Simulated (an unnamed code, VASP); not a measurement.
# Cross-check of CsCaF3 (Pm-3m) between VASP and the unnamed code, part 2 of 2

Aim: how closely do two programs agree when they are given the same cell, functional and k mesh? The cell is taken from a series of runs on this material, whose earlier steps may have relaxed, scaled, displaced or heated it; both programs get it as it stands.

VASP 6.6.1 and the unnamed code.

So far: The structure; VASP: relaxation of cell and atoms, PBE.

## 3. The unnamed code: relaxation of cell and atoms, PBE

Level of this step: the unnamed code beside VASP: Kohn-Sham DFT, plane waves, PBE (unnamed code).

The unnamed code runs on its default PAW (the set named soft_2) files.

The same cell, functional, mesh and smearing now go to the unnamed code.

Input file input.yaml:

```yaml
crystal:
  lattice:
    - [4.520531, 0.0, 0.0]
    - [0.0, 4.520531, 0.0]
    - [0.0, 0.0, 4.520531]
  atoms:
    - { symbol: Cs, position: [0.0, 0.0, 0.0] }
    - { symbol: Ca, position: [0.5, 0.5, 0.5] }
    - { symbol: F, position: [0.0, 0.5, 0.5] }
    - { symbol: F, position: [0.5, 0.0, 0.5] }
    - { symbol: F, position: [0.5, 0.5, 0.0] }
basis:
  ecutwfc: 420
  xc_grid: 2
hamiltonian:
  xc: pbe
kpoints:
  mp_grid: { grid: [6, 6, 6] }
scf:
  occupations: { method: fermi_dirac, width: 0.01 }
  max_iter: 150
output:
  forces: true
  stress: true
relax:
  f_tol: 0.01
  max_steps: 60
  cell: {}
checkpoint:
  write: "../pbe.run"
  compress: false
  write_wavefunctions: false
  write_every: 100000
```

Run with:

```bash
> dft run input.yaml --threads 1 --pin off --max-ram 2355MiB --backend cpu --events-out ev --progress --plain --runs-dir out
```

Numbers of over 12 decimals in the logs are rounded to 6 here.

The program printed:

```text
Engine: dft, x86_64-unknown-linux-gnu
Pseudopotentials: kind: paw
Pseudopotential: Cs, paw, valence charge 9, recommended cutoff 420 eV (normal), Cs.paw
Pseudopotential: Ca, paw, valence charge 10, recommended cutoff 420 eV (normal), Ca.paw
Pseudopotential: F, paw, valence charge 7, recommended cutoff 420 eV (normal), F.paw
Functional definition: PBE
  parameter kappa = 0.804
  parameter beta = 0.066725
  exchange = pbe_x(kappa = kappa, mu = beta*pi^2/3)
  correlation = pbe_c(beta = beta)
Crystal: 5 atoms, lattice volume = 92.378 Å³
Basis set: ecut = 420 eV, 1839 PW (Γ), exchange–correlation on 64×64×64 points (8 copies of the dense FFT grid, shifted against one another)
Bands: 25, of which v1, the nominal top of the filled ones, is band 20 counted from 1 (19 counted from 0)
Symmetry: 48 space group operations
Space group: Pm-3m (ITA 221), of the structure as read, at distance tolerance 4.5e-5 Å
k-points: 20 of 216
Non-local potential: Cs, projectors of the file, l = 0: 3, l = 1: 2, l = 2: 2, l = 3: 2
Non-local potential: Ca, projectors of the file, l = 0: 3, l = 1: 2, l = 2: 2
Non-local potential: F, projectors of the file, l = 0: 2, l = 1: 2, l = 2: 1
PAW form: soft (Blöchl's): semilocal exchange-correlation on the pseudo side does not see the compensation charge
PAW one-centre angular grid: Cs, 194 points (default); XC on 64 Gauss nodes
PAW one-centre angular grid: Ca, 110 points (default); XC on 64 Gauss nodes
PAW one-centre angular grid: F, 110 points (default); XC on 64 Gauss nodes
Initial density: superposition of atomic densities (neutral atoms: chi_scale 0, normalization atom), corrected by the library's trained network
Initial wavefunctions: pseudopotential atomic-orbital guess
Functional: x = pbe(κ = 0.804, μ = 0.219515), c = pbe(β = 0.066725)
SCF iter   1: F=—  HF=-9921.673213 eV  |F-HF|=—  |Δ(HF+E_count)|=         —  Δρ=4.07e-4  dr2=7.06e-5  ethr=1.77e-3  ⟨swp⟩=9.8  Hψ=2894  notcnv=0
preconditioner: auto → Resta (q_TF=auto, 2.373 Å⁻¹)  ε∞=3.0  [insulator: Δε(μ)=7.182 eV  Ē_g=16.774 eV  σ=0.010 eV  W_gap=1.00  n_scr=18 (ndim 8)  ℏωp=23.8 eV  f_vac=0.031  D(μ)=0.00/eV (n_scr^D=0)  ε∞_Penn≈3.0]
SCF iter   2: F=—  HF=-9921.673104 eV  |F-HF|=—  |Δ(HF+E_count)|=   1.09e-4  Δρ=2.24e-4  dr2=2.09e-5  ethr=1.76e-7  ⟨swp⟩=3.0  Hψ=1513  notcnv=0  defer=19
SCF iter   3: F=—  HF=-9921.673241 eV  |F-HF|=—  |Δ(HF+E_count)|=   1.38e-4  Δρ=1.61e-4  dr2=1.49e-5  ethr=5.24e-8  ⟨swp⟩=2.0  Hψ=930  notcnv=0  defer=19
SCF iter   4: F=—  HF=-9921.673239 eV  |F-HF|=—  |Δ(HF+E_count)|=   2.23e-6  Δρ=3.34e-5  dr2=9.11e-7  ethr=3.73e-8  ⟨swp⟩=2.0  Hψ=660  notcnv=0  defer=19
iter 5 did not close the SCF: its close was put off for the readings that it lacked (scf_convergence_deferred on its scf_iter line)
SCF iter   5: F=-9921.673239 eV  HF=-9921.673239 eV  |F-HF|=1.52e-7  |Δ(HF+E_count)|=   4.19e-7  Δρ=9.54e-6  dr2=4.76e-8  ethr=2.28e-9  ⟨swp⟩=2.0  Hψ=720  notcnv=0  defer=19
SCF iter   6: F=-9921.673239 eV  HF=-9921.673239 eV  |F-HF|=4.78e-9  |Δ(HF+E_count)|=   1.66e-7  Δρ=3.50e-6  dr2=8.53e-9  ethr=1.19e-10  ⟨swp⟩=2.8  Hψ=1743  notcnv=0
SCF 1 converged in 6 iterations: F = -9921.673239 eV  dr2 = 8.53e-9
  greatest PAW one-centre occupation: 0.995 electrons in one spin orbital (limit 2), on the Ca atom at site 1 (counted from 0), in its partial waves of l = 0
relax step   1: F+E_penalty+E_count = -9921.67323938 eV  Δ(F+E_penalty+E_count) = +0.000e0 eV  max|allowed force component| = 2.545e-29 eV/Å  Δτ_max = 0.0000 Å  P = +2.020 GPa  Ω = 92.378 Å³  (6 SCF iters, dr2 threshold 1.00e-7 eV, accepted)
[...]
relax step   2: F+E_penalty+E_count = -9921.68616248 eV  Δ(F+E_penalty+E_count) = -1.292e-2 eV  max|allowed force component| = 4.113e-29 eV/Å  Δτ_max = 0.0000 Å  P = +0.047 GPa  Ω = 95.594 Å³  energy of the carried Pulay correction = -7.337e-3 eV  (6 SCF iters, dr2 threshold 5.00e-7 eV, accepted)
[...]
relax step   3: F+E_penalty+E_count = -9921.69522264 eV  Δ(F+E_penalty+E_count) = -9.060e-3 eV  max|allowed force component| = 3.660e-29 eV/Å  Δτ_max = 0.0000 Å  P = +0.247 GPa  Ω = 95.594 Å³  stress off target by 2.47e-1 GPa  SCF on the basis re-selected at this cell (its energy is not comparable with the rows above)  (6 SCF iters)
[...]
relax step   4: F+E_penalty+E_count = -9921.69462309 eV  Δ(F+E_penalty+E_count) = +5.996e-4 eV  max|allowed force component| = 1.359e-29 eV/Å  Δτ_max = 0.0000 Å  P = +0.031 GPa  Ω = 96.011 Å³  energy of the carried Pulay correction = -9.602e-4 eV  (5 SCF iters, dr2 threshold 1.52e-7 eV, accepted)
[...]
relax step   5: F+E_penalty+E_count = -9921.69567395 eV  Δ(F+E_penalty+E_count) = -1.051e-3 eV  max|allowed force component| = 5.667e-30 eV/Å  Δτ_max = 0.0000 Å  P = +0.041 GPa  Ω = 96.011 Å³  stress off target by 4.10e-2 GPa  SCF on the basis re-selected at this cell (its energy is not comparable with the rows above)  (6 SCF iters)
basis re-selected at this cell: Δ(F+E_penalty+E_count) = -1.051e-3 eV, ΔP = +0.010 GPa vs the last step (what re-selecting the basis moved, of the pressure what is left beyond the Pulay correction that the steps carried, after the strain that the cell walked since its last selection, with what the two solves' SCF thresholds leave and, on support functions, any second-order correction that the steps lacked; it is no m [...]
SCF converged after 6 iterations
Free energy (F): -9921.695674 eV
Harris-Foulkes:  -9921.695674 eV  (|F-HF|=1.82e-11)
Internal energy: -9921.695674 eV  (E = F + TS)
E sigma→0 (E₀):  -9921.695674 eV
Fermi energy:    5.838279 eV
--- Per-component energies (eV) ---
  E_band       = -265.145790
  E_kinetic    = 1042.698075
  E_local      = -2926.698526  (includes V_loc(G=0)·N_el)
  E_nonlocal   = 313.469592
  E_hartree    = 1098.593639
  E_xc         = -554.362997
  E_vxc        = -608.800647  (∫ρ·V_xc dr)
  E_paw        = -6526.304493  (= ΣΔE_a)
  E_vpaw       = -283.007785  (= ΣTr[D̂ρ^β])
  E_aug_tail   = 0.006192  (compensation charges beyond the density's cutoff)
  E_ewald      = -2369.097156
  E_smearing   = -0.000000  (= −TS)
  E_closure    = -0.000000  (closes the sum)
  Σ components = -9921.695674   (vs F -9921.695674, Δ=0.00e0)
--- Forces (eV/Å), atoms counted from 1 ---
  atom   1  Cs    -0.00000000    -0.00000000    -0.00000000
  atom   2  Ca     0.00000000     0.00000000     0.00000000
  atom   3  F      0.00000000     0.00000000    -0.00000000
  atom   4  F      0.00000000     0.00000000    -0.00000000
  atom   5  F      0.00000000     0.00000000    -0.00000000
  max |Σ_I F_I| component: 1.90e-29 eV/Å
--- Stress (GPa, compression-positive) ---
        0.040958      -0.000000       0.000000
       -0.000000       0.040958      -0.000000
        0.000000      -0.000000       0.040958
  P = ⅓ Tr σ = 0.0410 GPa (0.410 kbar)
--- Relaxed structure (3 steps of the walk, 3 accepted, 2 SCFs on fresh bases) ---
  F+E_penalty+E_count = -9921.69567395 eV   max|allowed force component| = 5.667e-30 eV/Å   (the final SCF, on the basis selected at the relaxed cell)
  cell:  # Å, volume = 96.0111 Å³
    - [4.579033, 0, 0]
    - [0, 4.579033, 0.0]
    - [0, 0.0, 4.579033]
  atoms:
    - { symbol: Cs, position: [0, 0, 0] }
    - { symbol: Ca, position: [0.5, 0.5, 0.5] }
    - { symbol: F, position: [0, 0.5, 0.5] }
    - { symbol: F, position: [0.5, 0, 0.5] }
    - { symbol: F, position: [0.5, 0.5, 0] }
```

Wall time 16 s (1 thread of Intel Xeon Platinum 8259CL at 2.50GHz (Skylake/Cascade Lake), shared host); peak memory 0.43 GiB.

Reading the cycles: dr2 is the Hartree energy of the density residual (eV), the measure of convergence; HF is the Harris–Foulkes estimate of the energy, which meets the free energy F at convergence.

## 4. Comparison

Known differences besides the potentials themselves: the cutoff is 420 eV in the unnamed code and 600 eV in VASP; the unnamed code adds a Pulay correction to the stress that steers its cell, VASP none. Total energies have different zeros and are not compared.

The two programs side by side:

| quantity | unnamed code | VASP | difference |
| --- | --- | --- | --- |
| volume (Å³) | 96.01 | 96.24 | -0.24 % |
| edge a after relaxation, in the typed setting (Å) | 4.579 | 4.583 | -0.08 % |

## 5. Results

```
difference in volume (relaxation of cell and atoms, PBE) : -0.24 %
```

In words: The difference in volume is -0.24 % (relaxation of cell and atoms, PBE), within the 1.2 % picked in this series as the mark of a large difference, as far as the stopping tolerances let one tell. Such differences can come from data sets, numerical settings and the points named under the comparisons, not from the functional's error against experiment.

[Lines on the potential files, build, host, timing and source positions are cut from VASP's logs without a mark.]

[Logs are printed without paths, hosts, clocks, repeated set-up lines and the standing remarks that a program may print on its own settings, such as how far it seeks lower states.]

[Hosts, paths, dates, database ids (printed as entryN), source tags and the programs' standing remarks are cut or masked in the printed files.]

[VASP runs that did not converge can be left out without a line of their own.]
